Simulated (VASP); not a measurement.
# MgSc2Se4: structure and properties in VASP

What structure does MgSc2Se4 take at this level, and what are its properties? The steps: relaxing cell and atoms (PBEsol), second relaxation, single point with fields (PBEsol), bands along the symmetry lines (PBEsol), total and projected DOS (PBEsol), field gradients at the nuclei (PBEsol), optical spectrum (PBEsol), volume scan with PBEsol and fit for PBEsol. The start is a computed cell from the Materials Project.

Calculated with VASP 6.6.1; PBEsol; plane waves and PAW (Mg, Sc_sv, Se).

## 1. The structure

Before any relaxation, the start is as follows. Symmetry: Fd-3m, No. 227, cubic system. Conventional cell: a = 11.182 Å, b = 11.182 Å, c = 11.182 Å, α = 90.00°, β = 90.00°, γ = 90.00°. Mg has 4 Se at 2.56 Å nearest. Sc has 6 Se at 2.72 Å nearest. Se has 1 Mg at 2.56 Å and 3 Sc at 2.72 Å nearest. Farther neighbours and most contacts between anions are not listed.

## 2. Relaxing cell and atoms (PBEsol)

The start need not lie at this functional's minimum. ISIF = 3 frees volume, shape and positions, and EDIFFG sets the threshold on forces and stress at which the search stops. PBEsol restores the gradient expansion of exchange and is tuned for the cells of solids.

File INCAR:

```
SYSTEM = MgSc2Se4
PREC = Accurate
ENCUT = 400
EDIFF = 1E-06
NELM = 100
ISMEAR = 0
SIGMA = 0.05
LREAL = .FALSE.
ALGO = Normal
GGA = PS
NBANDS = 62
LASPH = .TRUE.
LORBIT = 11
LWAVE = .FALSE.
LCHARG = .FALSE.
KPAR = 8
IBRION = 2
NSW = 60
ISIF = 3
EDIFFG = -0.01
```

File POSCAR:

```
MgSc2Se4
1.0
    0.0000000000      5.5911945600      5.5911945600
    5.5911945600      0.0000000000      5.5911945600
    5.5911945600      5.5911945600      0.0000000000
Mg Sc Se
2 4 8
Direct
    0.2500000000      0.2500000000      0.2500000000
    0.0000000000      0.0000000000      0.0000000000
    0.1250000000      0.6250000000      0.6250000000
    0.6250000000      0.1250000000      0.6250000000
    0.6250000000      0.6250000000      0.1250000000
    0.6250000000      0.6250000000      0.6250000000
    0.8530100700      0.3823299800      0.3823299800
    0.3823299800      0.8530100700      0.3823299800
    0.3823299800      0.3823299800      0.8530100700
    0.3823299800      0.3823299800      0.3823299800
    0.3969899300      0.8676700200      0.8676700200
    0.8676700200      0.3969899300      0.8676700200
    0.8676700200      0.8676700200      0.3969899300
    0.8676700200      0.8676700200      0.8676700200
```

File KPOINTS:

```
Automatic mesh
0
Gamma
4 4 4
0 0 0
```

PAW data sets: Mg, Sc_sv and Se (PBE family, release 64).

Started as:

```sh
$ mpirun -np 8 vasp_std
```

The program printed:

```text
[banner, memory and clock lines left out]
running    8 mpi-ranks, on    1 nodes
 distrk:  each k-point on    1 cores,    8 groups
 distr:  one band on    1 cores,    1 groups

 POSCAR found type information on POSCAR MgScSe
 POSCAR found :  3 types and      14 ions
|                                                                             |
|           W    W    AA    RRRRR   N    N  II  N    N   GGGG   !!!           |
|           W    W   A  A   R    R  NN   N  II  NN   N  G    G  !!!           |
|           W    W  A    A  R    R  N N  N  II  N N  N  G       !!!           |
|           W WW W  AAAAAA  RRRRR   N  N N  II  N  N N  G  GGG   !            |
|           WW  WW  A    A  R   R   N   NN  II  N   NN  G    G                |
|           W    W  A    A  R    R  N    N  II  N    N   GGGG   !!!           |
|                                                                             |
|     For optimal performance we recommend to set                             |
|       NCORE = 2 up to number-of-cores-per-socket                            |
|     NCORE specifies how many cores store one orbital (NPAR=cpu/NCORE).      |
|     This setting can greatly improve the performance of VASP for DFT.       |
|     The default, NCORE=1 might be grossly inefficient on modern             |
|     multi-core architectures or massively parallel machines. Do your        |
|     Unfortunately you need to use the default for GW and RPA                |
|     calculations (for HF NCORE is supported but not extensively tested      |
|     yet).                                                                   |
|                                                                             |

|                                                                             |
|               ----> ADVICE to this user running VASP <----                  |
|                                                                             |
|     You enforced a specific xc type in the INCAR file but a different       |
|     [... a line on the potential file left out ...]
|     I HOPE YOU KNOW WHAT YOU ARE DOING!                                     |
|                                                                             |

 LDA part: xc-table for (Slater+PW92), standard interpolation
 POSCAR, INCAR and KPOINTS ok, starting setup
 FFT: planning ... GRIDC
 FFT: planning ... GRID_SOFT
 FFT: planning ... GRID
 WAVECAR not read
 entering main loop
       N       E                     dE             d eps       ncg     rms          rms(c)
DAV:   1     0.119638712333E+04    0.11964E+04   -0.34588E+04  1072   0.114E+03
DAV:   2     0.988456764114E+02   -0.10975E+04   -0.10690E+04  1200   0.473E+02
DAV:   3    -0.798253537839E+02   -0.17867E+03   -0.16813E+03  1664   0.172E+02
DAV:   4    -0.917937696889E+02   -0.11968E+02   -0.11873E+02  1600   0.540E+01
DAV:   5    -0.920336963069E+02   -0.23993E+00   -0.23927E+00  1600   0.110E+01    0.170E+01
DAV:   6    -0.830501274903E+02    0.89836E+01   -0.29119E+01  1560   0.294E+01    0.680E+00
DAV:   7    -0.826638859408E+02    0.38624E+00   -0.19719E+00  1480   0.652E+00    0.351E+00
DAV:   8    -0.826029203373E+02    0.60966E-01   -0.44286E-01  1448   0.280E+00    0.894E-01
DAV:   9    -0.826041614312E+02   -0.12411E-02   -0.99150E-02  1544   0.191E+00    0.495E-01
DAV:  10    -0.826031361947E+02    0.10252E-02   -0.24697E-02  1504   0.104E+00    0.276E-01
DAV:  11    -0.826031174877E+02    0.18707E-04   -0.78615E-03  1576   0.539E-01    0.737E-02
DAV:  12    -0.826031361275E+02   -0.18640E-04   -0.68247E-04  1416   0.134E-01    0.657E-02
DAV:  13    -0.826031734944E+02   -0.37367E-04   -0.45137E-04  1520   0.103E-01    0.657E-02
DAV:  14    -0.826031880518E+02   -0.14557E-04   -0.15117E-04  1488   0.689E-02    0.790E-02
DAV:  15    -0.826031762361E+02    0.11816E-04   -0.24169E-05  1416   0.251E-02    0.247E-02
DAV:  16    -0.826031755281E+02    0.70801E-06   -0.79044E-06  1160   0.915E-03
   1 F= -.82603176E+02 E0= -.82603176E+02  d E =-.826032E+02
 curvature:   0.00 expect dE= 0.000E+00 dE for cont linesearch  0.000E+00
 trial: gam= 0.00000 g(F)=  0.158E-01 g(S)=  0.128E+00 ort = 0.000E+00 (trialstep = 0.100E+01)
 search vector abs. value=  0.144E+00
 bond charge predicted
       N       E                     dE             d eps       ncg     rms          rms(c)
DAV:   1    -0.833268957920E+02   -0.72372E+00   -0.21407E+01  1314   0.309E+01    0.583E+00
DAV:   2    -0.827610676406E+02    0.56583E+00   -0.15503E+00  1396   0.970E+00    0.195E+00
DAV:   3    -0.826475090498E+02    0.11356E+00   -0.26936E-01  1306   0.207E+00    0.719E-01
DAV:   4    -0.826393059498E+02    0.82031E-02   -0.41148E-02  1402   0.108E+00    0.562E-01
DAV:   5    -0.826392777030E+02    0.28247E-04   -0.20996E-03  1476   0.262E-01    0.243E-01
DAV:   6    -0.826391069462E+02    0.17076E-03   -0.11389E-03  1248   0.140E-01    0.301E-02
DAV:   7    -0.826391032186E+02    0.37276E-05   -0.68102E-05  1424   0.480E-02    0.143E-02
DAV:   8    -0.826391023548E+02    0.86380E-06   -0.46801E-06  1168   0.134E-02
   2 F= -.82639102E+02 E0= -.82639102E+02  d E =-.359268E-01
[...]
3 F= -.82651626E+02 E0= -.82651626E+02  d E =-.484506E-01
[...]
4 F= -.82651989E+02 E0= -.82651989E+02  d E =-.363222E-03
 trial-energy change:   -0.000363  1 .order   -0.000362   -0.000499   -0.000225
 step:   1.7012(harm=  1.7012)  dis= 0.00170  next Energy=   -82.652081 (dE=-0.455E-03)
 bond charge predicted
       N       E                     dE             d eps       ncg     rms          rms(c)
DAV:   1    -0.826522005066E+02   -0.21043E-03   -0.17185E-02  1284   0.546E-01    0.907E-02
DAV:   2    -0.826521177652E+02    0.82741E-04   -0.13555E-03  1426   0.212E-01    0.339E-02
DAV:   3    -0.826520991837E+02    0.18581E-04   -0.58393E-05  1432   0.339E-02    0.190E-02
DAV:   4    -0.826520930340E+02    0.61497E-05   -0.25329E-05  1226   0.159E-02    0.805E-03
DAV:   5    -0.826520923978E+02    0.63612E-06   -0.14574E-06   670   0.958E-03
   5 F= -.82652092E+02 E0= -.82652092E+02  d E =-.466251E-03
 curvature:  -0.85 expect dE=-0.448E-06 dE for cont linesearch -0.220E-06
 trial: gam=-0.01942 g(F)=  0.396E-06 g(S)=  0.128E-06 ort = 0.118E-04 (trialstep = 0.109E+01)
 search vector abs. value=  0.270E-06
 reached required accuracy - stopping structural energy minimisation
```

It took 2.2 min on 8 MPI ranks of AMD EPYC 7R43, shared host; peak memory 3.8 GiB.

Lines that name or quote the potential files are left out of all logs, and their timing lines are given in words.

Parts of OUTCAR (step 2):

```text
ion  position               nearest neighbor table
   1  0.250  0.250  0.250-   7 2.56   8 2.56   9 2.56  10 2.56
   2  0.000  0.000  0.000-  11 2.56  12 2.56  13 2.56  14 2.56
   3  0.125  0.625  0.625-  10 2.72  14 2.72   8 2.72  12 2.72  13 2.72   9 2.72
   4  0.625  0.125  0.625-  10 2.72  14 2.72   7 2.72  11 2.72  13 2.72   9 2.72
   5  0.625  0.625  0.125-  10 2.72  14 2.72   7 2.72  11 2.72  12 2.72   8 2.72
   6  0.625  0.625  0.625-   7 2.72   8 2.72  11 2.72  12 2.72   9 2.72  13 2.72
   7  0.853  0.382  0.382-   1 2.56   6 2.72   5 2.72   4 2.72
   8  0.382  0.853  0.382-   1 2.56   6 2.72   5 2.72   3 2.72
   9  0.382  0.382  0.853-   1 2.56   6 2.72   4 2.72   3 2.72
  10  0.382  0.382  0.382-   1 2.56   3 2.72   4 2.72   5 2.72
  11  0.397  0.868  0.868-   2 2.56   6 2.72   5 2.72   4 2.72
  12  0.868  0.397  0.868-   2 2.56   6 2.72   5 2.72   3 2.72
  13  0.868  0.868  0.397-   2 2.56   6 2.72   4 2.72   3 2.72
  14  0.868  0.868  0.868-   2 2.56   3 2.72   4 2.72   5 2.72

  LATTYP: Found a face centered cubic cell.
 ALAT       =    11.1823891200

 Subroutine GETGRP returns: Found 48 space group operations
 (whereof 24 operations were pure point group operations)

The static configuration has the point symmetry T_d .
 The point group associated with its full space group is O_h .

 Found      8 irreducible k-points:

   k-points           NKPTS =      8   k-points in BZ     NKDIM =      8   number of bands    NBANDS=     62

   dimension x,y,z NGX =    54 NGY =   54 NGZ =   54
   dimension x,y,z NGXF=   108 NGYF=  108 NGZF=  108

   ENCUT  =  400.0 eV  29.40 Ry    5.42 a.u.  12.89 12.89 12.89*2*pi/ulx,y,z

   NELECT =      96.0000    total number of electrons

 k-points in reciprocal lattice and weights: Automatic mesh
   0.00000000  0.00000000  0.00000000       0.016
   0.25000000  0.00000000  0.00000000       0.125
   0.50000000  0.00000000  0.00000000       0.062
   0.25000000  0.25000000  0.00000000       0.094
   0.50000000  0.25000000  0.00000000       0.375
  -0.25000000  0.25000000  0.00000000       0.188
   0.50000000  0.50000000  0.00000000       0.047
  -0.25000000  0.50000000  0.25000000       0.094

 average (electrostatic) potential at core
       1 -38.4184       2 -38.4184       3 -48.2512       4 -48.2512       5 -48.2512
       6 -48.2512       7 -54.4661       8 -54.4661       9 -54.4661      10 -54.4661
      11 -54.4661      12 -54.4661      13 -54.4661      14 -54.4661

 E-fermi :   2.6830

 k-point     1 :       0.0000    0.0000    0.0000
  band No.  band energies     occupation
    ...
     44       1.4420      2.00000
     45       1.4420      2.00000
     46       2.4595      2.00000
     47       2.4595      2.00000
     48       2.4595      2.00000
     49       3.4525      0.00000
     50       3.7332      0.00000
     51       3.7332      0.00000
     52       4.5774      0.00000
     53       4.5774      0.00000
    ...

 k-point     2 :       0.2500    0.0000    0.0000
  band No.  band energies     occupation
    ...
     44       1.3466      2.00000
     45       1.5147      2.00000
     46       1.6224      2.00000
     47       2.3040      2.00000
     48       2.3040      2.00000
     49       3.8381      0.00000
     50       4.0449      0.00000
     51       4.0449      0.00000
     52       4.6567      0.00000
     53       4.6870      0.00000
    ...

 k-point     3 :       0.5000    0.0000    0.0000
  band No.  band energies     occupation
    ...
     44       1.4556      2.00000
     45       1.4556      2.00000
     46       1.7607      2.00000
     47       2.1122      2.00000
     48       2.1122      2.00000
     49       4.3046      0.00000
     50       4.3046      0.00000
     51       4.3191      0.00000
     52       4.5254      0.00000
     53       4.9095      0.00000
    ...

  Total       -0.0035237     -0.0035237     -0.0035237     -0.0000000      0.0000000     -0.0000000
  in kB       -0.0165300     -0.0165300     -0.0165300     -0.0000000      0.0000000     -0.0000000
  external PRESSURE =      -0.0165300 kB  Pullay stress =       0.0000000 kB

  energy-cutoff  :      400.00
  volume of cell :      341.54
      direct lattice vectors                 reciprocal lattice vectors
     0.000000000  5.547996174  5.547996174    -0.090122629  0.090122629  0.090122629
     5.547996174  0.000000000  5.547996174     0.090122629 -0.090122629  0.090122629
     5.547996174  5.547996174 -0.000000000     0.090122629  0.090122629 -0.090122629

 POSITION                                       TOTAL-FORCE (eV/Angst)
 -----------------------------------------------------------------------------------
      2.77400      2.77400      2.77400         0.000000     -0.000000     -0.000000
      0.00000      0.00000      0.00000        -0.000000      0.000000     -0.000000
      6.93500      4.16100      4.16100        -0.000000     -0.000000     -0.000000
      4.16100      6.93500      4.16100         0.000000     -0.000000     -0.000000
      4.16100      4.16100      6.93500        -0.000000      0.000000     -0.000000
      6.93500      6.93500      6.93500         0.000000      0.000000     -0.000000
      4.24773      6.84826      6.84826         0.000585     -0.000585     -0.000585
      6.84826      4.24773      6.84826        -0.000585      0.000585     -0.000585
      6.84826      6.84826      4.24773        -0.000585     -0.000585      0.000585
      4.24773      4.24773      4.24773         0.000585      0.000585      0.000585
      9.62226      7.02173      7.02173        -0.000585      0.000585      0.000585
      7.02173      9.62226      7.02173         0.000585     -0.000585      0.000585
      7.02173      7.02173      9.62226         0.000585      0.000585     -0.000585
      9.62226      9.62226      9.62226        -0.000585     -0.000585     -0.000585
 -----------------------------------------------------------------------------------
    total drift:                               -0.000000     -0.000000     -0.000000

  FREE ENERGIE OF THE ION-ELECTRON SYSTEM (eV)
  ---------------------------------------------------
  free  energy   TOTEN  =       -82.6520923978 eV

  energy  without entropy=      -82.6520923978  energy(sigma->0) =      -82.65209240

 reached required accuracy - stopping structural energy minimisation

 total charge
# of ion       s       p       d       tot
------------------------------------------
    1        0.168   0.135   0.032   0.336
    2        0.168   0.135   0.032   0.336
    3        2.194   6.166   0.980   9.340
    4        2.194   6.166   0.980   9.340
    5        2.194   6.166   0.980   9.340
    6        2.194   6.166   0.980   9.340
    7        1.438   2.481   0.014   3.933
    8        1.438   2.481   0.014   3.933
    9        1.438   2.481   0.014   3.933
   10        1.438   2.481   0.014   3.933
   11        1.438   2.481   0.014   3.933
   12        1.438   2.481   0.014   3.933
   13        1.438   2.481   0.014   3.933
   14        1.438   2.481   0.014   3.933
--------------------------------------------------
tot         20.619  44.784   4.098  69.500

[... 3 further parts left out ...]
```

CONTCAR:

```
MgSc2Se4
   1.00000000000000
     0.0000000000000000    5.5479961736294854    5.5479961736294854
     5.5479961736294854    0.0000000000000000    5.5479961736294854
     5.5479961736294854    5.5479961736294854   -0.0000000000000000
  Mg              Sc              Se
     2     4     8
Direct
     0.2500000000000000    0.2500000000000000    0.2500000000000000
     0.0000000000000000    0.0000000000000000    0.0000000000000000
     0.1250000000000000    0.6250000000000000    0.6250000000000000
     0.6250000000000000    0.1250000000000000    0.6250000000000000
     0.6250000000000000    0.6250000000000000    0.1250000000000000
     0.6250000000000000    0.6250000000000000    0.6250000000000000
     0.8515504642645015    0.3828165152451689    0.3828165152451689
     0.3828165152451689    0.8515504642645015    0.3828165152451689
     0.3828165152451689    0.3828165152451689    0.8515504642645015
     0.3828165152451689    0.3828165152451689    0.3828165152451689
     0.3984495357354986    0.8671834847548312    0.8671834847548312
     0.8671834847548312    0.3984495357354986    0.8671834847548312
     0.8671834847548312    0.8671834847548312    0.3984495357354986
     0.8671834847548312    0.8671834847548312    0.8671834847548312
```

The gap is read on the k-mesh alone, so it is an upper bound where the band edges lie off the mesh. The PAW data sets were made with PBE, which is usual practice but a small mismatch for other functionals. The run keeps the 48 symmetry operations of its start, so it cannot find a distortion of lower symmetry.

Step by step:

| step | energy less that of the first step (eV) | largest force (eV/Å) | pressure (GPa) | volume (Å³) |
| --- | --- | --- | --- | --- |
| 1 | 0.0000 | 0.2022 | -1.62 | 349.58 |
| 2 | -0.0359 | 0.0553 | 0.93 | 337.00 |
| 3 | -0.0484 | 0.0350 | 0.04 | 341.16 |
| 4 | -0.0488 | 0.0161 | 0.01 | 341.37 |
| 5 | -0.0489 | 0.0010 | 0.00 | 341.54 |

| conventional cell, symmetrised | before | after | change |
| --- | --- | --- | --- |
| a (Å) | 11.182 | 11.096 | -0.8 % |
| b (Å) | 11.182 | 11.096 | -0.8 % |
| c (Å) | 11.182 | 11.096 | -0.8 % |
| volume (Å³/atom) | 24.97 | 24.40 | -2.3 % |

The relaxed structure:

```xyz
14
Lattice="0.0000 5.5480 5.5480 5.5480 0.0000 5.5480 5.5480 5.5480 0.0000" Properties=species:S:1:pos:R:3 pbc="T T T"
Mg    2.7740    2.7740    2.7740
Mg    0.0000    0.0000    0.0000
Sc    6.9350    4.1610    4.1610
Sc    4.1610    6.9350    4.1610
Sc    4.1610    4.1610    6.9350
Sc    6.9350    6.9350    6.9350
Se    4.2477    6.8483    6.8483
Se    6.8483    4.2477    6.8483
Se    6.8483    6.8483    4.2477
Se    4.2477    4.2477    4.2477
Se    9.6223    7.0217    7.0217
Se    7.0217    9.6223    7.0217
Se    7.0217    7.0217    9.6223
Se    9.6223    9.6223    9.6223
```

Numbers from this step:

* electrons: 96
* bands: 62
* irreducible k-points: 8
* symmetry operations: 48
* free energy (TOTEN): -82.6521 eV
* Fermi energy: 2.683 eV
* pressure: -0.001653 GPa
* metallic: no
* valence top at k: 0, 0, 0
* conduction bottom at k: 0, 0, 0
* least direct gap at k: 0, 0, 0
* SCF cycles over all ionic steps: 41
* gap on the k-mesh: 0.9930 eV
* least direct gap on the k-mesh: 0.9930 eV

It ends with a largest force of 0.001 eV/Å and a pressure of 0.00 GPa.

(Part 1 of 8 ends here.)

[Lines on the potential files, build, host, timing and source positions are cut from VASP's logs without a mark.]

[Logs are printed without paths, hosts, clocks, repeated set-up lines and the standing remarks that a program may print on its own settings, such as how far it seeks lower states.]

[Hosts, paths, dates, database ids (printed as entryN), source tags and the programs' standing remarks are cut or masked in the printed files.]

[A measured line is paired with the nearest computed mode of its activity, which favours agreement.]

[In band tables of VASP the shares of atoms and orbitals are scaled to a sum of 1 inside the atoms' spheres.]
